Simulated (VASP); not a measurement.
# Ga8Se5S3 (P1) in VASP: single point with HSE06

Aim: the single point of Ga8Se5S3 with HSE06.

All numbers are computed with VASP 6.6.1; they aren't measurements. Logs are shortened: lines on timing, memory, paths and dates and some standing lists are left out, and cuts for length are marked.

## (1) The cell of the first run

The typed cell holds 32 atoms: a = 7.406 Å, b = 7.407 Å, c = 15.890 Å, α = 89.99°, β = 90.16°, γ = 120.00°.

## (2) Single point, HSE06

File POSCAR:

```
Ga8Se5S3
1.0
    7.4064900000     -0.0003700000     -0.0104000000
   -3.7035600000      6.4147500000      0.0005700000
   -0.0222600000     -0.0114500000     15.8895700000
S Ga Se
6 16 10
Direct
    0.1636000000      0.3317800000      0.6061000000
    0.3344800000      0.1669500000      0.1054100000
    0.3372300000      0.1682400000      0.3921000000
    0.1636000000      0.8316300000      0.6061000000
    0.8348700000      0.1672200000      0.1064200000
    0.8348900000      0.6671100000      0.1064300000
    0.1666500000      0.3287100000      0.1719400000
    0.3263900000      0.1630600000      0.6718000000
    0.1716100000      0.3311000000      0.3258300000
    0.3312300000      0.1653600000      0.8256700000
    0.1666700000      0.8373300000      0.1719600000
    0.3262200000      0.6630000000      0.6721900000
    0.1716200000      0.8398000000      0.3258500000
    0.3306100000      0.6650800000      0.8260300000
    0.6674800000      0.3334400000      0.1715700000
    0.8357100000      0.1683900000      0.6724000000
    0.6651700000      0.3322200000      0.3257600000
    0.8327600000      0.1668100000      0.8259800000
    0.6730800000      0.8362400000      0.1718400000
    0.8357200000      0.6671100000      0.6724000000
    0.6703200000      0.8348200000      0.3254800000
    0.8327300000      0.6654600000      0.8259800000
    0.1659900000      0.3322400000      0.9022000000
    0.3341900000      0.6668200000      0.0971800000
    0.1659500000      0.8331900000      0.9022000000
    0.3365000000      0.6678600000      0.4006900000
    0.6633400000      0.3315900000      0.5964600000
    0.6652000000      0.3323200000      0.9018100000
    0.8370100000      0.1681800000      0.4014100000
    0.6640500000      0.8319400000      0.5973000000
    0.6660100000      0.8327500000      0.9010500000
    0.8369900000      0.6680600000      0.4014000000
```

File INCAR.step1:

```
PREC = Accurate
ENCUT = 520
EDIFF = 1E-5
ISMEAR = 0
SIGMA = 0.01
LREAL = Auto
LASPH = T
NELM = 80
ALGO = Normal
ISIF = 2
LWAVE = T
NBANDS = 174
GGA = PE
LUSENCCL = F
```

File INCAR.step2:

```
PREC = Accurate
ENCUT = 520
EDIFF = 1E-7
ISMEAR = 0
SIGMA = 0.01
LREAL = Auto
LASPH = T
NELM = 80
ALGO = Normal
ISIF = 2
LWAVE = F
LCHARG = T
GGA = PE
LHFCALC = T
HFSCREEN = 0.2079
PRECFOCK = Fast
LELF = T
LVHAR = T
NBANDS = 174
ISTART = 1
LUSENCCL = F
```

File KPOINTS:

```
regular mesh
0
Gamma
  1 1 1
```

Potentials or basis: VASP PAW PBE potentials, release 64 (S, Ga_d, Se).

Run with:

```bash
> cat potpaw_PBE.64/S/POTCAR potpaw_PBE.64/Ga_d/POTCAR potpaw_PBE.64/Se/POTCAR > POTCAR
> cp INCAR.step1 INCAR
> mpirun -np 1 vasp_gam > vasp.out
> cp INCAR.step2 INCAR
> mpirun -np 1 vasp_gam > vasp.out
```

OUTCAR:

```text
PREC = Accurate
   ENCUT = 520
   EDIFF = 1E-7
   ISMEAR = 0
   LREAL = Auto
   LASPH = T
   NELM = 80
   ISIF = 2
   GGA = PE
   LHFCALC = T
   HFSCREEN = 0.2079
   PRECFOCK = Fast
   ISTART = 1

 ion  position               nearest neighbor table
   1  0.164  0.332  0.606-  16 2.36   8 2.37  12 2.37
   2  0.334  0.167  0.105-   7 2.37  11 2.37  15 2.38
   3  0.337  0.168  0.392-  13 2.35   9 2.35  17 2.36
   4  0.164  0.832  0.606-  20 2.36   8 2.37  12 2.37
   5  0.835  0.167  0.106-  19 2.37   7 2.37  15 2.38
   6  0.835  0.667  0.106-  19 2.37  11 2.37  15 2.38
   7  0.167  0.329  0.172-   2 2.37   5 2.37   9 2.45  24 2.47
   8  0.326  0.163  0.672-   4 2.37   1 2.37  10 2.45  27 2.47
   9  0.172  0.331  0.326-   3 2.35   7 2.45  29 2.46  26 2.46
  10  0.331  0.165  0.826-   8 2.45  25 2.45  23 2.45  28 2.46
  11  0.167  0.837  0.172-   2 2.37   6 2.37  13 2.45  24 2.47
  12  0.326  0.663  0.672-   4 2.37   1 2.37  14 2.44  30 2.48
[... 8 lines left out ...]
  21  0.670  0.835  0.325-  19 2.44  29 2.45  32 2.45  26 2.46
  22  0.833  0.665  0.826-  20 2.44  25 2.45  31 2.45  28 2.45
  23  0.166  0.332  0.902-  18 2.45  10 2.45  14 2.46
  24  0.334  0.667  0.097-  19 2.47  11 2.47   7 2.47
  25  0.166  0.833  0.902-  22 2.45  10 2.45  14 2.46
  26  0.337  0.668  0.401-  21 2.46  13 2.46   9 2.46
  27  0.663  0.332  0.596-  20 2.47  16 2.47   8 2.47
  28  0.665  0.332  0.902-  18 2.45  22 2.45  10 2.46
  29  0.837  0.168  0.401-  21 2.45   9 2.46  17 2.47
  30  0.664  0.832  0.597-  16 2.46  20 2.46  12 2.48
  31  0.666  0.833  0.901-  22 2.45  18 2.45  14 2.46
  32  0.837  0.668  0.401-  21 2.45  13 2.46  17 2.47

  LATTYP: Found a triclinic cell.
 ALAT       =     7.4064973109
 B/A-ratio  =     1.0000835982
 C/A-ratio  =     2.1453581971
 COS(alpha) =     0.0001533562
 COS(beta)  =     0.0028050506
 COS(gamma) =     0.5000431153

  Lattice vectors:

 A1 = (   7.4064900000,  -0.0003700000,  -0.0104000000)
 A2 = (   3.7035600000,  -6.4147500000,  -0.0005700000)
 A3 = (   0.0222600000,   0.0114500000, -15.8895700000)

Analysis of symmetry for initial positions (statically):
=====================================================================
 Subroutine PRICEL returns:
 Original cell was already a primitive cell.

 Routine SETGRP: Setting up the symmetry group for a
 triclinic supercell.

 Subroutine GETGRP returns: Found  1 space group operations
 (whereof  1 operations were pure point group operations)
 out of a pool of  2 trial point group operations.
[... 164 lines left out ...]
   EMIN   =  10.00;   EMAX   =-10.00  energy-range for DOS
   EFERMI =   0.00;   METHOD = LEGACY
   ISMEAR =     0;   SIGMA  =   0.01  broadening in eV -4-tet -1-fermi 0-gaus
   EFERMI_NEDOS =   21; number of points for ismear=-14 and -15
   IALGO  =     38    algorithm
   IMIX   =      1    mixing-type and parameters
     AMIX     =   0.40;   BMIX     =  1.00
     AMIX_MAG =   1.60;   BMIX_MAG =  1.00
  volume/ion in A,a.u.               =      23.59       159.20
  Fermi-wavevector in a.u.,A,eV,Ry     =   1.208934  2.284553 19.885193  1.461520
  Thomas-Fermi vector in A             =   2.344526
   LORBIT       =      0    0 simple, 1 ext, 2 COOP (PROOUT), +10 PAW based schemes
   GGA     = PE    functional components
   LHFCALC =     T    Hartree Fock is set to
   PRECFOCK=fast      Normal, Fast or Accurate (Low or Medium for compatibility)
   ENCUT4O =  -1.0   cutoff for four orbital integrals eV
   NKREDX  =     1    reduce k-point grid by
   NKREDY  =     1    reduce k-point grid by
   NKREDZ  =     1    reduce k-point grid by
   AEXX    =    0.2500 exact exchange contribution
   HFSCREEN=    0.2079 screening length (either q_TF or 0.3 A-1)
   HFSCREENC=   0.2079 screening length for correlation (either q_TF or 0.3 A-1)
   ENCUTFOCK=  -1.0 apply spherical cutoff to Coloumb kernel
   IVDW    =     0    specifies the selected vdW correction
   LEPSILON=     F    determine dielectric tensor
   LRPA    =     F    only Hartree local field effects (RPA)
 non-spin polarized calculation
 Gauss-broadening in eV      SIGMA  =   0.01
  energy-cutoff  :      520.00
  volume of cell :      754.90
 maximum number of plane-waves:     10160
 NGX is ok and might be reduce to    54
  NGX = 28; NGY = 28; NGZ = 60

 number of electron     304.0000000 magnetization

 Free energy of the ion-electron system (eV)
  ---------------------------------------------------
  ext. energy  EPLUGINS =         0.00000000
  ---------------------------------------------------
  free energy    TOTEN  =      -139.25255147 eV

  energy without entropy =     -139.25255147  energy(sigma->0) =     -139.25255147

 E-fermi :   3.2807     XC(G=0):  -7.6820

 val. band max:        3.1791615851   @ k =   0.0000   0.0000   0.0000
 cond. band min:       5.1103610919   @ k =   0.0000   0.0000   0.0000
 fundamental gap:      1.9311995068
 Fermi energy:         3.2807032647

 k-point     1 :       0.0000    0.0000    0.0000
  band No.  band energies     occupation
      1     -14.8143      2.00000
      2     -14.8139      2.00000
      3     -14.7863      2.00000
      4     -14.7536      2.00000
      5     -14.7272      2.00000
      6     -14.7257      2.00000
[... 156 lines left out ...]
    163       6.1117      0.00000
    164       6.1314      0.00000
 [bands above 164 left out]

------------------------ aborting loop because EDIFF is reached ----------------------------------------

  FORCE on cell =-STRESS in cart. coord.  units (eV):
  Direction    XX          YY          ZZ          XY          YZ          ZX
  --------------------------------------------------------------------------------------
  -------------------------------------------------------------------------------------
  Total       24.4485135     24.4203616     -0.0721616     -0.1922490     -0.0017523     -0.0284092
  in kB       51.8886446     51.8288961     -0.1531531     -0.4080223     -0.0037191     -0.0602947
  external PRESSURE =      34.5214625 kB  Pullay stress =       0.0000000 kB

 VOLUME and BASIS-vectors are now :
 -----------------------------------------------------------------------------
  energy-cutoff  :      520.00
  volume of cell :      754.90
      direct lattice vectors                 reciprocal lattice vectors
     7.406490000 -0.000370000 -0.010400000     0.135020961  0.077954416  0.000245327
    -3.703560000  6.414750000  0.000570000     0.000007946  0.155895298  0.000112349
    -0.022260000 -0.011450000 15.889570000     0.000088373  0.000045430  0.062934522

 POSITION                                       TOTAL-FORCE (eV/Angst)
 -----------------------------------------------------------------------------------
     -0.03056      2.12129      9.62916         0.006107      0.009913      0.408705
      1.85667      1.06961      1.67154         0.009991      0.006450      0.317878
      1.86588      1.07460      6.22689         0.003598      0.002469     -0.490214
     -1.88178      5.32770      9.62944         0.012152     -0.001226      0.407822
      5.56178      1.07115      1.68238        -0.003314      0.000213      0.329486
      3.71055      4.27782      1.68282        -0.001700     -0.003403      0.329847
[... 24 lines left out ...]
      1.82860      5.33132     14.31085        -0.007389     -0.008440     -0.304133
      3.71602      4.28053      6.36975        -0.007157     -0.004299     -0.190238
 -----------------------------------------------------------------------------------
    total drift:                               -0.011236     -0.009385      0.005962

  FREE ENERGIE OF THE ION-ELECTRON SYSTEM (eV)
  ---------------------------------------------------
  free  energy   TOTEN  =      -139.2525514698 eV

  energy  without entropy=     -139.2525514698  energy(sigma->0) =     -139.25255147
```

OUTCAR.step1:

```text
PREC = Accurate
   ENCUT = 520
   EDIFF = 1E-5
   ISMEAR = 0
   LREAL = Auto
   LASPH = T
[... 463 lines left out ...]
      5.56178      1.07115      1.68238        -0.006949      0.006606      0.060562
      3.71055      4.27782      1.68282         0.002036     -0.009715      0.060944
[... 24 lines left out ...]
      1.82860      5.33132     14.31085        -0.012858     -0.011830      0.034812
      3.71602      4.28053      6.36975        -0.005565     -0.012128      0.149823
 -----------------------------------------------------------------------------------
    total drift:                               -0.012231     -0.009928      0.005548

  FREE ENERGIE OF THE ION-ELECTRON SYSTEM (eV)
  ---------------------------------------------------
  free  energy   TOTEN  =      -111.1354064403 eV

  energy  without entropy=     -111.1354064403  energy(sigma->0) =     -111.13540644
```

OSZICAR.step1:

```text
N       E                     dE             d eps       ncg     rms          rms(c)
DAV:   1     0.528009475175E+04    0.52801E+04   -0.13752E+05   418   0.282E+03
DAV:   2     0.144625412458E+04   -0.38338E+04   -0.36621E+04   348   0.849E+02
DAV:   3     0.122426991014E+03   -0.13238E+04   -0.12583E+04   452   0.284E+02
DAV:   4    -0.959262166299E+02   -0.21835E+03   -0.20295E+03   448   0.105E+02
DAV:   5    -0.114634619711E+03   -0.18708E+02   -0.18320E+02   480   0.313E+01    0.211E+01
DAV:   6    -0.111321919999E+03    0.33127E+01   -0.11931E+01   496   0.213E+01    0.136E+01
DAV:   7    -0.111187837975E+03    0.13408E+00   -0.80128E+00   400   0.865E+00    0.289E+00
DAV:   8    -0.111098440044E+03    0.89398E-01   -0.12780E+00   424   0.968E+00    0.226E+00
DAV:   9    -0.111134308702E+03   -0.35869E-01   -0.39561E-01   416   0.418E+00    0.604E-01
DAV:  10    -0.111130839414E+03    0.34693E-02   -0.94052E-02   440   0.305E+00    0.254E-01
DAV:  11    -0.111133508597E+03   -0.26692E-02   -0.28759E-02   416   0.117E+00    0.369E-01
DAV:  12    -0.111134449121E+03   -0.94052E-03   -0.93156E-03   400   0.694E-01    0.307E-01
DAV:  13    -0.111134926400E+03   -0.47728E-03   -0.34666E-03   488   0.981E-01    0.121E-01
DAV:  14    -0.111135537767E+03   -0.61137E-03   -0.28352E-03   544   0.284E-01    0.967E-02
DAV:  15    -0.111135443438E+03    0.94329E-04   -0.18215E-04   472   0.285E-01    0.722E-02
DAV:  16    -0.111135397333E+03    0.46105E-04   -0.17559E-04   464   0.170E-01    0.324E-02
DAV:  17    -0.111135400500E+03   -0.31667E-05   -0.10626E-04   480   0.776E-02    0.186E-02
DAV:  18    -0.111135406440E+03   -0.59406E-05   -0.55632E-05   280   0.277E-02
   1 F= -.11113541E+03 E0= -.11113541E+03  d E =-.113745E-46
```

It took 5 min on 1 × NVIDIA H100 80GB with 1 thread of AMD EPYC 7R13 (Zen 3), shared host; peak memory 1.6 GiB.

Results:

- Free energy: -139.2526 eV
- Pressure: 3.5 GPa
- Largest force: 0.490 eV/Å
- Band gap on the k mesh: 1.93 eV

Forces on the atoms (eV/Å):
```
S    0.006  0.010  0.409
S    0.010  0.006  0.318
S    0.004  0.002 -0.490
S    0.012 -0.001  0.408
S   -0.003  0.000  0.329
S   -0.002 -0.003  0.330
Ga   0.001 -0.076 -0.153
Ga  -0.062 -0.034 -0.140
Ga   0.061 -0.038  0.161
Ga  -0.005 -0.002  0.185
Ga  -0.066  0.039 -0.154
Ga  -0.065 -0.038 -0.146
Ga  -0.003  0.072  0.160
Ga   0.000  0.000  0.181
Ga  -0.003 -0.001 -0.135
Ga   0.068  0.036 -0.160
Ga  -0.061 -0.034  0.167
Ga   0.007 -0.003  0.176
Ga   0.065  0.038 -0.148
Ga   0.065  0.039 -0.160
Ga   0.006  0.004  0.180
Ga   0.001  0.008  0.176
Se  -0.005  0.009 -0.271
Se   0.006  0.002  0.035
Se   0.006 -0.011 -0.270
Se  -0.005 -0.001 -0.223
Se  -0.009 -0.006  0.114
Se  -0.002  0.001 -0.306
Se  -0.010  0.000 -0.191
Se  -0.004 -0.003  0.112
Se  -0.007 -0.008 -0.304
Se  -0.007 -0.004 -0.190
```

Caveat: the k points lie up to 0.98 Å⁻¹ apart, too coarse for converged energies, forces and pressures; the PAW data sets were made with another functional, which shifts forces and pressure a little. A k mesh can miss the band edges.
